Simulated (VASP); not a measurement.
# Si15C15Se (a cell with a defect) in VASP: notebook, part 3 of 3

VASP 6.6.1. Earlier steps stand in the parts before.

### 6 Single point, PBE

Input file INCAR:

```
PREC = Accurate ; ENCUT = 520
EDIFF = 1E-6 ; ISMEAR = -1
SIGMA = 0.01 ; LREAL = Auto
LASPH = T ; NELM = 120
ALGO = Normal ; ISIF = 2
LWAVE = F ; LCHARG = F
GGA = PE ; NBANDS = 84
NELECT = 128.0 ; GGA_COMPAT = F
```

Input file KPOINTS:

```
regular mesh
0
Gamma
  1 1 1
```

Input file POSCAR:

```
Si15C15Se
1.0
   -4.3797049987      4.3797049987     -4.3797049987
    4.3797049987      4.3797049987      4.3797049987
    4.3797049987     -4.3797049987     -4.3797049987
Si Se C
15 1 15
Direct
    0.0008048949      0.0006634812      0.7254148322
    0.0039180513      0.2499749599      0.4986780823
    0.0039192667      0.4988640396      0.2497922638
    0.0008207257      0.7255887637      0.0005011814
    0.2501023500      0.0037928339      0.4986823715
    0.2501146885      0.4988690607      0.0036141873
    0.2464813499      0.7457274431      0.7455289445
    0.4990099181      0.0037885944      0.2497852972
    0.4989894063      0.2499792868      0.0035988967
    0.4898707588      0.4897355468      0.7428560812
    0.4898789834      0.7430623218      0.4895612894
    0.7257349378      0.0006852253      0.0004887394
    0.7458777322      0.2463495739      0.7455439622
    0.7431693891      0.4897252185      0.4895309482
    0.7458461251      0.7457190596      0.2461513334
    0.0685385844      0.0683838379      0.0682010220
   -0.0057921320      0.2502888558      0.7452566608
    0.0016387684      0.4996994377      0.4995199932
   -0.0058035639      0.7454341714      0.2501173562
    0.2504157949     -0.0059482029      0.7452461716
    0.2455731726      0.2454422130      0.5223352695
    0.2455807798      0.5225287362      0.2452664566
    0.2504200512      0.7454117190     -0.0061383990
    0.4998462201      0.0015212092      0.4995186875
    0.5226422613      0.2454324744      0.2452462397
    0.4998428715      0.4997035241      0.0013140848
    0.4971451652      0.7469474958      0.7467507647
    0.7455620616     -0.0059592689      0.2500876400
    0.7455535941      0.2502801157     -0.0061306958
    0.7470753301      0.4970233800      0.7467523105
    0.7470685235      0.7469424995      0.4968301448
```

Potentials or basis: VASP PAW PBE potentials, release 64 (Si, Se, C).

Launch:

```console
$ cat potpaw_PBE.64/Si/POTCAR potpaw_PBE.64/Se/POTCAR potpaw_PBE.64/C/POTCAR > POTCAR
$ mpirun -np 1 vasp_gam > vasp.out
```

OUTCAR:

```text
PREC = Accurate
   ENCUT = 520
   EDIFF = 1E-6
   ISMEAR = -1
   LREAL = Auto
   LASPH = T
   NELM = 120
   ISIF = 2
   GGA = PE
   NELECT = 128.0

 ion  position               nearest neighbor table
   1  0.001  0.001  0.725-  20 1.87  17 1.87  31 1.87  16 2.31   5 2.95   2 2.95  15 2.97   9 3.09
                             6 3.09   7 3.11  13 3.11
   2  0.004  0.250  0.499-  21 1.79  17 1.90  18 1.90  28 1.93   1 2.95  10 3.01   5 3.05   7 3.07
                             3 3.08  12 3.09  14 3.10  15 3.12  13 3.13   8 3.13   6 3.13
   3  0.004  0.499  0.250-  22 1.79  19 1.90  18 1.90  29 1.93   4 2.95  11 3.01   6 3.05   7 3.07
                             2 3.08  12 3.09  14 3.10  13 3.12  15 3.13   5 3.13   9 3.13
   4  0.001  0.726  0.001-  23 1.87  19 1.87  30 1.87  16 2.31   6 2.95   3 2.95  13 2.97   5 3.09
                             8 3.09  15 3.11   7 3.11
   5  0.250  0.004  0.499-  21 1.79  20 1.90  24 1.90  19 1.93   1 2.95  10 3.01   2 3.05  13 3.07
                             8 3.08   4 3.09  11 3.10  15 3.12   7 3.13   9 3.13   3 3.13
   6  0.250  0.499  0.004-  22 1.79  23 1.90  26 1.90  17 1.93   4 2.95  11 3.01   3 3.05  15 3.07
                             9 3.08   1 3.09  10 3.10  13 3.12   8 3.13   7 3.13   2 3.13
   7  0.246  0.746  0.746-  18 1.86  20 1.87  23 1.87  27 1.90  12 2.97   3 3.07   2 3.07  11 3.09
                            10 3.09   1 3.11   4 3.11  14 3.12   9 3.12   8 3.12   5 3.13   6 3.13
   8  0.499  0.004  0.250-  25 1.79  28 1.90  24 1.90  23 1.93  12 2.95  14 3.01   9 3.05  13 3.07
                             5 3.08   4 3.09  11 3.10   7 3.12  15 3.13   2 3.13   6 3.13
   9  0.499  0.250  0.004-  25 1.79  29 1.90  26 1.90  20 1.93  12 2.95  14 3.01   8 3.05  15 3.07
[... 15 lines left out ...]
  18  0.002  0.500  0.500-   7 1.86   2 1.90   3 1.90  14 1.91
  19  0.994  0.745  0.250-   4 1.87  15 1.87   3 1.90   5 1.93
  20  0.250  0.994  0.745-   1 1.87   7 1.87   5 1.90   9 1.93
  21  0.246  0.245  0.522-   5 1.79   2 1.79  10 1.80
  22  0.246  0.523  0.245-   6 1.79   3 1.79  11 1.80
  23  0.250  0.745  0.994-   4 1.87   7 1.87   6 1.90   8 1.93
  24  0.500  0.002  0.500-  13 1.86   8 1.90   5 1.90  11 1.91
  25  0.523  0.245  0.245-   8 1.79   9 1.79  14 1.80
  26  0.500  0.500  0.001-  15 1.86   9 1.90   6 1.90  10 1.91
  27  0.497  0.747  0.747-  12 1.87   7 1.90  11 1.92  10 1.92
  28  0.746  0.994  0.250-  12 1.87  15 1.87   8 1.90   2 1.93
  29  0.746  0.250  0.994-  12 1.87  13 1.87   9 1.90   3 1.93
  30  0.747  0.497  0.747-   4 1.87  13 1.90  10 1.92  14 1.92
  31  0.747  0.747  0.497-   1 1.87  15 1.90  11 1.92  14 1.92

  LATTYP: Found a body centered cubic cell.
 ALAT       =     8.7594099974

  Lattice vectors:

 A1 = (  -4.3797049987,   4.3797049987,  -4.3797049987)
 A2 = (   4.3797049987,   4.3797049987,   4.3797049987)
 A3 = (   4.3797049987,  -4.3797049987,  -4.3797049987)

Analysis of symmetry for initial positions (statically):
=====================================================================
 Subroutine PRICEL returns:
 Original cell was already a primitive cell.

 Routine SETGRP: Setting up the symmetry group for a
 body centered cubic supercell.

 Subroutine GETGRP returns: Found  1 space group operations
 (whereof  1 operations were pure point group operations)
 out of a pool of 48 trial point group operations.

The static configuration has the point symmetry C_1 .

Analysis of symmetry for dynamics (positions and initial velocities):
=====================================================================
 Subroutine PRICEL returns:
 Original cell was already a primitive cell.

 Routine SETGRP: Setting up the symmetry group for a
[... 123 lines left out ...]
   number of dos      NEDOS =    301   number of ions     NIONS =     31
   total plane-waves  NPLWV = 175616
   dimension x,y,z NGX =    56 NGY =   56 NGZ =   56
   dimension x,y,z NGXF=   112 NGYF=  112 NGZF=  112
   ions per type =              15   1  15
   NGX,Y,Z   is equivalent  to a cutoff of  12.27, 12.27, 12.27 a.u.
   NGXF,Y,Z  is equivalent  to a cutoff of  24.55, 24.55, 24.55 a.u.
 SYSTEM =  unknown system
   PREC   = accura    normal or accurate (medium, high low for compatibility)
   ISTART =      0    job   : 0-new  1-cont  2-samecut
   ICHARG =      2    charge: 1-file 2-atom 10-const
   ISPIN  =      1    spin polarized calculation?
   LNONCOLLINEAR =      F non collinear calculations
   LSORBIT =      F    spin-orbit coupling
   LASPH  =      T    aspherical Exc in radial PAW
   ENCUT  =  520.0 eV  38.22 Ry    6.18 a.u.  14.10 14.10 14.10*2*pi/ulx,y,z
   NELM   =    120;   NELMIN=  2; NELMDL= -5     # of ELM steps
   EDIFF  = 0.1E-05   stopping-criterion for ELM
   LREAL  =      T    real-space projection
   EDIFFG = 0.1E-04   stopping-criterion for IOM
   NSW    =      0    number of steps for IOM
   IBRION =     -1    ionic relax: 0-MD 1-quasi-New 2-CG
   NFREE  =      0    steps in history (QN), initial steepest desc. (CG)
   ISIF   =      2    stress and relaxation
   ISYM   =      2    0-nonsym 1-usesym 2-fastsym
   POTIM  = 0.5000    time-step for ionic-motion
   TEBEG  =    0.0;   TEEND  =   0.0 temperature during run
   PSTRESS=    0.0 pullay stress
   NELECT =     128.0000    total number of electrons
   NUPDOWN=      -1.0000    fix difference up-down
   EMIN   =  10.00;   EMAX   =-10.00  energy-range for DOS
   EFERMI =   0.00;   METHOD = LEGACY
   ISMEAR =    -1;   SIGMA  =   0.01  broadening in eV -4-tet -1-fermi 0-gaus
   EFERMI_NEDOS =   21; number of points for ismear=-14 and -15
   IALGO  =     38    algorithm
   IMIX   =      4    mixing-type and parameters
     AMIX     =   0.40;   BMIX     =  1.00
     AMIX_MAG =   1.60;   BMIX_MAG =  1.00
  volume/ion in A,a.u.               =      10.84        73.15
  Fermi-wavevector in a.u.,A,eV,Ry     =   1.186716  2.242567 19.161000  1.408294
  Thomas-Fermi vector in A             =   2.322882
   LORBIT       =      0    0 simple, 1 ext, 2 COOP (PROOUT), +10 PAW based schemes
   GGA     = PE    functional components
   LHFCALC =     F    Hartree Fock is set to
   AEXX    =    0.0000 exact exchange contribution
   IVDW    =     0    specifies the selected vdW correction
   LEPSILON=     F    determine dielectric tensor
   LRPA    =     F    only Hartree local field effects (RPA)
 non-spin polarized calculation
  energy-cutoff  :      520.00
  volume of cell :      336.04
 maximum number of plane-waves:      4475
   NGX = 29   NGY = 29   NGZ = 29

 number of electron     128.0000000 magnetization

 Free energy of the ion-electron system (eV)
  ---------------------------------------------------
  ext. energy  EPLUGINS =         0.00000000
  ---------------------------------------------------
  free energy    TOTEN  =      -202.07787609 eV

  energy without entropy =     -202.05548525  energy(sigma->0) =     -202.06668067

 E-fermi :   8.9787     XC(G=0): -11.2702

 val. band max:        8.9562074866   @ k =   0.0000   0.0000   0.0000
 cond. band min:       8.9930589921   @ k =   0.0000   0.0000   0.0000
 fundamental gap:      0.0368515055
 Fermi energy:         8.9786536989

 k-point     1 :       0.0000    0.0000    0.0000
  band No.  band energies     occupation
      1      -7.8150      2.00000
      2      -6.0724      2.00000
      3      -4.9362      2.00000
      4      -4.9360      2.00000
      5      -4.8319      2.00000
      6      -4.8316      2.00000
[... 68 lines left out ...]
     75      13.0303      0.00000
     76      13.2523      0.00000
 [bands above 76 left out]

------------------------ aborting loop because EDIFF is reached ----------------------------------------

  FORCE on cell =-STRESS in cart. coord.  units (eV):
  Direction    XX          YY          ZZ          XY          YZ          ZX
  --------------------------------------------------------------------------------------
  -------------------------------------------------------------------------------------
  Total       38.0773368     38.0788652     38.0813713     -4.1138103      4.1135950      4.1218924
  in kB      181.5442842    181.5515713    181.5635197    -19.6137340     19.6127075     19.6522676
  external PRESSURE =     181.5531251 kB  Pullay stress =       0.0000000 kB

 VOLUME and BASIS-vectors are now :
 -----------------------------------------------------------------------------
  energy-cutoff  :      520.00
  volume of cell :      336.04
      direct lattice vectors                 reciprocal lattice vectors
    -4.379704999  4.379704999 -4.379704999     0.000000000  0.114162940 -0.114162940
     4.379704999  4.379704999  4.379704999     0.114162940  0.114162940  0.000000000
     4.379704999 -4.379704999 -4.379704999     0.114162940  0.000000000 -0.114162940

 POSITION                                       TOTAL-FORCE (eV/Angst)
 -----------------------------------------------------------------------------------
      3.17648     -3.17067     -3.17772        -0.406159      0.521053      0.406491
      3.26172     -1.07209     -1.10641        -0.043578     -0.256662      0.175798
      3.26173      1.10803      1.07370        -0.043299     -0.177140      0.256205
      3.17647      3.17926      3.17208        -0.405947     -0.405411     -0.519518
      1.10532     -1.07210     -3.26284        -0.177783     -0.256363      0.041628
      1.10530      3.26450      1.07364        -0.178369     -0.043017      0.257208
[... 23 lines left out ...]
      2.17540      2.17823     -4.36571         0.085539      0.084796      0.469742
      2.17542      4.36736     -2.17652         0.084317     -0.471743     -0.085711
 -----------------------------------------------------------------------------------
    total drift:                                0.050223      0.050302     -0.045298

  FREE ENERGIE OF THE ION-ELECTRON SYSTEM (eV)
  ---------------------------------------------------
  free  energy   TOTEN  =      -202.0778760912 eV

  energy  without entropy=     -202.0554852524  energy(sigma->0) =     -202.06668067
```

Wall time 59 s (1 thread of Intel Xeon 8481C, shared host); peak memory 0.41 GiB.

What came out:

- Free energy: -202.0779 eV
- Largest force: 1.152 eV/Å

Forces on the atoms (eV/Å):
```
Si  -0.406  0.521  0.406
Si  -0.044 -0.257  0.176
Si  -0.043 -0.177  0.256
Si  -0.406 -0.405 -0.520
Si  -0.178 -0.256  0.042
Si  -0.178 -0.043  0.257
Si   0.108  0.205 -0.207
Si  -0.256 -0.179  0.044
Si  -0.257 -0.043  0.177
Si   0.083  0.501 -0.082
Si   0.083  0.082 -0.499
Si   0.518 -0.407  0.404
Si   0.208  0.206 -0.106
Si   0.501  0.082 -0.084
Si   0.206  0.109 -0.209
Se   0.666  0.666 -0.663
C    0.063 -0.292 -0.026
C   -0.217  0.165 -0.163
C    0.064  0.029  0.293
C    0.027 -0.290 -0.061
C    0.014 -0.042 -0.013
C    0.013  0.014  0.046
C    0.028  0.065  0.293
C    0.165  0.166  0.219
C   -0.046  0.015 -0.012
C    0.169 -0.226 -0.171
C   -0.471  0.086 -0.089
C   -0.291  0.030 -0.063
C   -0.293  0.064 -0.028
C    0.086  0.085  0.470
C    0.084 -0.472 -0.086
```

Levels at points of the mesh, in eV from the Fermi level:
```tsv
k point	band 60	band 61	band 62	band 63	band 64	band 65	band 66	band 67	band 68	band 69
(0.00, 0.00, 0.00)	-1.68	-1.55	-0.45	-0.02	-0.02	0.01	0.29	0.29	2.57	2.57
```

Caveat: the k points lie up to 1.01 Å⁻¹ apart, too coarse for converged energies, forces and pressures; the cell carries a net charge on a neutralising background, which shifts energy and pressure; the cell is charged against a uniform background, so pressure and absolute levels hang on convention.
